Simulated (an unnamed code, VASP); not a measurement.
# Cross-check of TlBr between VASP and the unnamed code, part 2 of 2

Wanted: the spread between two codes on one cell, functional and k mesh.  The cell comes out of the VASP series on this material, whose earlier steps may have relaxed, scaled or displaced it; both programs get it as it stands.

VASP 6.6.1 and the unnamed code.

So far. Step 2 (VASP: band structure, LDA): The run ends at a pressure of -2.37 GPa. Step 5 (unnamed code: single point, LDA): The run ends at a pressure of -2.35 GPa.

### 6. VASP: single point, LDA

Level of this step: LDA; plane waves and PAW (Tl_d, Br) (VASP).

The same cell, functional (in two slightly different forms), mesh and smearing now go to VASP, with its own data sets and cutoff.

File INCAR:

```
SYSTEM = TlBr
PREC = Accurate
ENCUT = 400
EDIFF = 1E-08
NELM = 100
ISMEAR = 0
SIGMA = 0.02
LREAL = .FALSE.
ALGO = Normal
GGA = CA
NBANDS = 16
LORBIT = 11
LWAVE = .FALSE.
LCHARG = .FALSE.
KPAR = 4
```

File POSCAR:

```
TlBr
1.0
    0.0000000000      3.3420420000      3.3420420000
    3.3420420000      0.0000000000      3.3420420000
    3.3420420000      3.3420420000      0.0000000000
Tl Br
1 1
Direct
    0.0000000000      0.0000000000      0.0000000000
    0.5000000000      0.5000000000      0.5000000000
```

File KPOINTS:

```
Automatic mesh
0
Gamma
8 8 8
0 0 0
```

File KPOINTS_OPT:

```
points round the band edges
26
Reciprocal
  0.5000000000   0.0000000000   0.0000000000 1
  0.5000000000   0.0000000000   0.0000000000 1
  0.5000000000  -0.0042552200  -0.0042552200 1
  0.5000000000   0.0042552200   0.0042552200 1
  0.4957447800   0.0000000000  -0.0042552200 1
  0.5042552200   0.0000000000   0.0042552200 1
  0.4957447800  -0.0042552200   0.0000000000 1
  0.5042552200   0.0042552200   0.0000000000 1
  0.5000000000  -0.0159570751  -0.0159570751 1
  0.5000000000   0.0159570751   0.0159570751 1
  0.4840429249   0.0000000000  -0.0159570751 1
  0.5159570751   0.0000000000   0.0159570751 1
  0.4840429249  -0.0159570751   0.0000000000 1
  0.5159570751   0.0159570751   0.0000000000 1
  0.5000000000  -0.0042552200  -0.0042552200 1
  0.5000000000   0.0042552200   0.0042552200 1
  0.4957447800   0.0000000000  -0.0042552200 1
  0.5042552200   0.0000000000   0.0042552200 1
  0.4957447800  -0.0042552200   0.0000000000 1
  0.5042552200   0.0042552200   0.0000000000 1
  0.5000000000  -0.0159570751  -0.0159570751 1
  0.5000000000   0.0159570751   0.0159570751 1
  0.4840429249   0.0000000000  -0.0159570751 1
  0.5159570751   0.0000000000   0.0159570751 1
  0.4840429249  -0.0159570751   0.0000000000 1
  0.5159570751   0.0159570751   0.0000000000 1
```

PAW data sets: Tl_d and Br (LDA family, release 64).

Launch:

```
$ mpirun -np 4 vasp_std
```

Numbers of over 12 decimals in the logs are rounded to 6 here.

Output:

```text
[... set-up lines as in an earlier step ...]
 entering main loop
       N       E                     dE             d eps       ncg     rms          rms(c)
DAV:   1     0.760745474470E+02    0.76075E+02   -0.84047E+03  1008   0.851E+02
DAV:   2    -0.359555993293E+01   -0.79670E+02   -0.78353E+02  1144   0.195E+02
DAV:   3    -0.665291206878E+01   -0.30574E+01   -0.30519E+01  1200   0.337E+01
DAV:   4    -0.667002719813E+01   -0.17115E-01   -0.17114E-01  1184   0.300E+00
[...]
DAV:  12    -0.645167723903E+01   -0.31051E-07   -0.10535E-06  1144   0.760E-03    0.355E-03
DAV:  13    -0.645167726726E+01   -0.28229E-07   -0.16942E-07  1168   0.233E-03    0.584E-04
DAV:  14    -0.645167727047E+01   -0.32082E-08   -0.66005E-09   944   0.441E-04
   1 F= -.64516773E+01 E0= -.64516773E+01  d E =-.543822E-12
 Start KPOINTS_OPT (optional k-point list driver)
k-point batch [1-26\26]
       N       E                     dE             ncg
DAV:   1    -0.710616855952E+03   -0.12946E+05      896
DAV:   2    -0.284999446406E+04   -0.21394E+04     1016
DAV:   3    -0.293327044209E+04   -0.83276E+02      944
DAV:   4    -0.293376128534E+04   -0.49084E+00     1208
DAV:   5    -0.293376594594E+04   -0.46606E-02      992
DAV:   6    -0.293376605571E+04   -0.10977E-03     1184
DAV:   7    -0.293376605900E+04   -0.32832E-05     1104
DAV:   8    -0.293376605910E+04   -0.10795E-06     1224
DAV:   9    -0.293376605911E+04   -0.32937E-08      880
```

From OUTCAR (step 6):

```text
  Total       -1.1047585     -1.1047585     -1.1047585      0.0000000      0.0000000     -0.0000000
  in kB      -23.7089443    -23.7089443    -23.7089443      0.0000000      0.0000000     -0.0000000
  external PRESSURE =     -23.7089443 kB  Pullay stress =       0.0000000 kB

 POSITION                                       TOTAL-FORCE (eV/Angst)
 -----------------------------------------------------------------------------------
      0.00000      0.00000      0.00000         0.000000      0.000000     -0.000000
      3.34204      3.34204      3.34204         0.000000      0.000000      0.000000
 -----------------------------------------------------------------------------------
    total drift:                                0.000000     -0.000000     -0.000000

  FREE ENERGIE OF THE ION-ELECTRON SYSTEM (eV)
  ---------------------------------------------------
  free  energy   TOTEN  =        -6.4516772705 eV

  energy  without entropy=       -6.4516772705  energy(sigma->0) =       -6.45167727

[... 1 part as in an earlier step ...]

[... 2 further parts left out ...]
[key lines of the parts left out:]
E-fermi :   1.2089
```

The run ends at a pressure of -2.37 GPa.

### 7. Side by side

Both answers:

```tsv
quantity	unnamed code	VASP	difference
pressure (GPa)	-2.35	-2.37	+0.02
gap on the k mesh (eV)	1.952	1.930	+0.022
```

The unnamed code's pressure holds a Pulay correction of 0.02 GPa; VASP's holds none.

### 8. The unnamed code: single point, LDA, spin-orbit coupling

A single point gives forces, pressure and levels at one fixed geometry, so differences don't come from the geometry; what else differs is listed under the comparison.

The cell comes out of the VASP series on this material, whose earlier steps may have relaxed, scaled or displaced it; both programs get it as it stands.

File input.yaml:

```yaml
crystal:
  lattice:
    - [0.0, 3.342042, 3.342042]
    - [3.342042, 0.0, 3.342042]
    - [3.342042, 3.342042, 0.0]
  atoms:
    - { symbol: Tl, position: [0.0, 0.0, 0.0] }
    - { symbol: Br, position: [0.5, 0.5, 0.5] }
hamiltonian:
  xc: lda
  pseudopotentials: { kind: paw_fr }
magnetization:
  noncollinear: true
  spin_orbit: true
kpoints:
  mp_grid: { grid: [8, 8, 8] }
scf:
  occupations: { method: gaussian, width: 0.02 }
  n_extra_bands: 8
output:
  forces: true
  stress: true
  eigenvalues: true
```

Launch:

```
$ dft run input.yaml --threads 2 --pin off --max-ram 4608MiB --backend cpu --events-out ev --progress --plain --runs-dir out
```

Output:

```text
[...]
non-collinear run that drives no moment, with spin-orbit: no starting moment large enough to seed its density (crystal.atoms[].spin), no starting occupations that ask for one, no magnetisation constraint and no magnetic field, so the semilocal B_xc is pinned to zero
Crystal: 2 atoms, lattice volume = 74.656 Å³
Basis set: ecut = 420 eV, 1459 PW (Γ)
[...]
k-point 0: bands = [... 16 lower, 1.8700, 1.8700, 1.8700, 1.8700, 7.8693, 7.8693, 9.9065, 9.9065, ... 4 higher]
  k-point 1: bands = [... 16 lower, 1.8882, 1.8882, 2.0402, 2.0402, 7.3984, 7.3984, 8.9035, 8.9035, ... 4 higher]
  k-point 2: bands = [... 16 lower, 1.9351, 1.9351, 2.4955, 2.4955, 6.4001, 6.4001, 7.7934, 7.7934, ... 4 higher]
  k-point 28: bands = [... 16 lower, 0.7388, 0.7388, 2.4762, 2.4762, 6.6716, 6.6716, 8.1265, 8.1265, ... 4 higher]
[key lines of the parts left out:]
SCF converged after 7 iterations
Magnetization: |M| = 0.0000 μB,  M = (+0.0000, +0.0000, +0.0000) μB
Free energy (F): -13876.158325 eV
Fermi energy:    4.164417 eV
P = ⅓ Tr σ = -2.5381 GPa (-25.381 kbar)
```

Wall time 7.2 s (2 threads of Arm Neoverse N1, shared host); peak memory 0.47 GiB; 14 s of CPU time.

The run ends at a pressure of -2.54 GPa.

### 9. VASP: single point, LDA, spin-orbit coupling

The same cell, functional (in two slightly different forms), mesh and smearing now go to VASP, with its own data sets and cutoff.

INCAR: that of step 6 with these lines changed.

```diff
@@ -10,3 +10,8 @@
 GGA = CA
-NBANDS = 16
+LNONCOLLINEAR = .TRUE.
+MAGMOM = 0 0 0 0 0 0
+NBANDS = 32
+GGA_COMPAT = .FALSE.
+LASPH = .TRUE.
+LSORBIT = .TRUE.
 LORBIT = 11
```

POSCAR is that of step 6.

KPOINTS is that of step 6.

KPOINTS_OPT is that of step 6.

Launch:

```
$ mpirun -np 4 vasp_ncl
```

Output:

```text
[... set-up lines as in an earlier step ...]
 entering main loop
       N       E                     dE             d eps       ncg     rms          rms(c)
DAV:   1     0.928879449063E+02    0.92888E+02   -0.81273E+03  1936   0.869E+02
DAV:   2    -0.163439641621E+01   -0.94522E+02   -0.91253E+02  2232   0.211E+02
DAV:   3    -0.683493426265E+01   -0.52005E+01   -0.51715E+01  2240   0.420E+01
DAV:   4    -0.688256402257E+01   -0.47630E-01   -0.47623E-01  2168   0.467E+00
[...]
DAV:  14    -0.667762225078E+01    0.15728E-06   -0.45787E-07  2136   0.406E-03    0.113E-03
DAV:  15    -0.667762226477E+01   -0.13988E-07   -0.87309E-08  2144   0.142E-03    0.521E-04
DAV:  16    -0.667762226459E+01    0.17735E-09   -0.18410E-09  1376   0.307E-04
   1 F= -.66776223E+01 E0= -.66776223E+01  d E =-.538952E-21  mag=    -0.0000     0.0000     0.0000
 Start KPOINTS_OPT (optional k-point list driver)
k-point batch [1-26\26]
       N       E                     dE             ncg
DAV:   1    -0.500558701382E+03   -0.11292E+05     1728
DAV:   2    -0.296810256597E+04   -0.24675E+04     1912
DAV:   3    -0.310903660657E+04   -0.14093E+03     2016
DAV:   4    -0.311027948405E+04   -0.12429E+01     1984
[...]
DAV:   8    -0.311029611255E+04   -0.49199E-06     1968
DAV:   9    -0.311029611257E+04   -0.20518E-07     1608
DAV:  10    -0.311029611258E+04   -0.23138E-08     1400
```

OUTCAR, selected parts (step 9):

```text
  Total       -1.1695705     -1.1695705     -1.1695705      0.0000000      0.0000000      0.0000000
  in kB      -25.0998591    -25.0998591    -25.0998591      0.0000000      0.0000000      0.0000000
  external PRESSURE =     -25.0998591 kB  Pullay stress =       0.0000000 kB

 POSITION                                       TOTAL-FORCE (eV/Angst)
 -----------------------------------------------------------------------------------
      0.00000      0.00000      0.00000         0.000000      0.000000      0.000000
      3.34204      3.34204      3.34204        -0.000000     -0.000000     -0.000000
 -----------------------------------------------------------------------------------
    total drift:                               -0.000000     -0.000000     -0.000000

  FREE ENERGIE OF THE ION-ELECTRON SYSTEM (eV)
  ---------------------------------------------------
  free  energy   TOTEN  =        -6.6776222646 eV

  energy  without entropy=       -6.6776222646  energy(sigma->0) =       -6.67762226

 magnetization (x)
# of ion       s       p       d       tot
------------------------------------------
    1       -0.000  -0.000   0.000  -0.000
    2        0.000   0.000   0.000   0.000
--------------------------------------------------
tot         -0.000  -0.000   0.000  -0.000

 magnetization (y)
# of ion       s       p       d       tot
------------------------------------------
    1       -0.000  -0.000   0.000  -0.000
    2        0.000   0.000  -0.000   0.000
--------------------------------------------------
tot         -0.000  -0.000  -0.000  -0.000

 magnetization (z)
# of ion       s       p       d       tot
------------------------------------------
    1        0.000   0.000   0.000   0.000
    2        0.000   0.000   0.000   0.000
--------------------------------------------------
tot          0.000   0.000   0.000   0.000

[... 1 part as in an earlier step ...]

[... 2 further parts left out ...]
[key lines of the parts left out:]
E-fermi :   1.2543
```

VASP adds spin-orbit coupling inside the spheres on scalar-relativistic partial waves, which describe the 6p1/2 states imperfectly, so such gaps can be off by a tenth of an eV or more.

### 10. Side by side

What differs besides the data sets and the points named for the pairs above, as far as they apply: spin-orbit coupling enters by fully relativistic files in the unnamed code and inside the spheres in VASP. Total energies have different zeros and are not compared.

Both answers:

```tsv
quantity	unnamed code	VASP	difference
pressure (GPa)	-2.54	-2.51	-0.03
gap on the k mesh (eV)	1.710	1.747	-0.037
```

The unnamed code's pressure holds a Pulay correction of 0.02 GPa; VASP's holds none.

### 11. Summary of results

```yaml
difference_in_gap_over_the_path_points_band_structure_lda: 0.023 eV
difference_in_gap_on_the_k_mesh_single_point_lda: 0.022 eV
difference_in_gap_on_the_k_mesh_single_point_lda_spin_orbit_coupling: -0.037 eV
```

The difference in gap on the k mesh is -0.037 eV (single point, LDA, spin-orbit coupling), within the 0.08 eV picked in this series as the mark of a large difference. 2 further runs on this material are not shown. Differences of this kind measure data sets and numerical settings, not the functional's error against experiment.

[Lines on the potential files, build, host, timing and source positions are cut from VASP's logs without a mark.]

[Logs are printed without paths, hosts, clocks, repeated set-up lines and the standing remarks that a program may print on its own settings, such as how far it seeks lower states.]

[Hosts, paths, dates, database ids (printed as entryN), source tags and the programs' standing remarks are cut or masked in the printed files.]
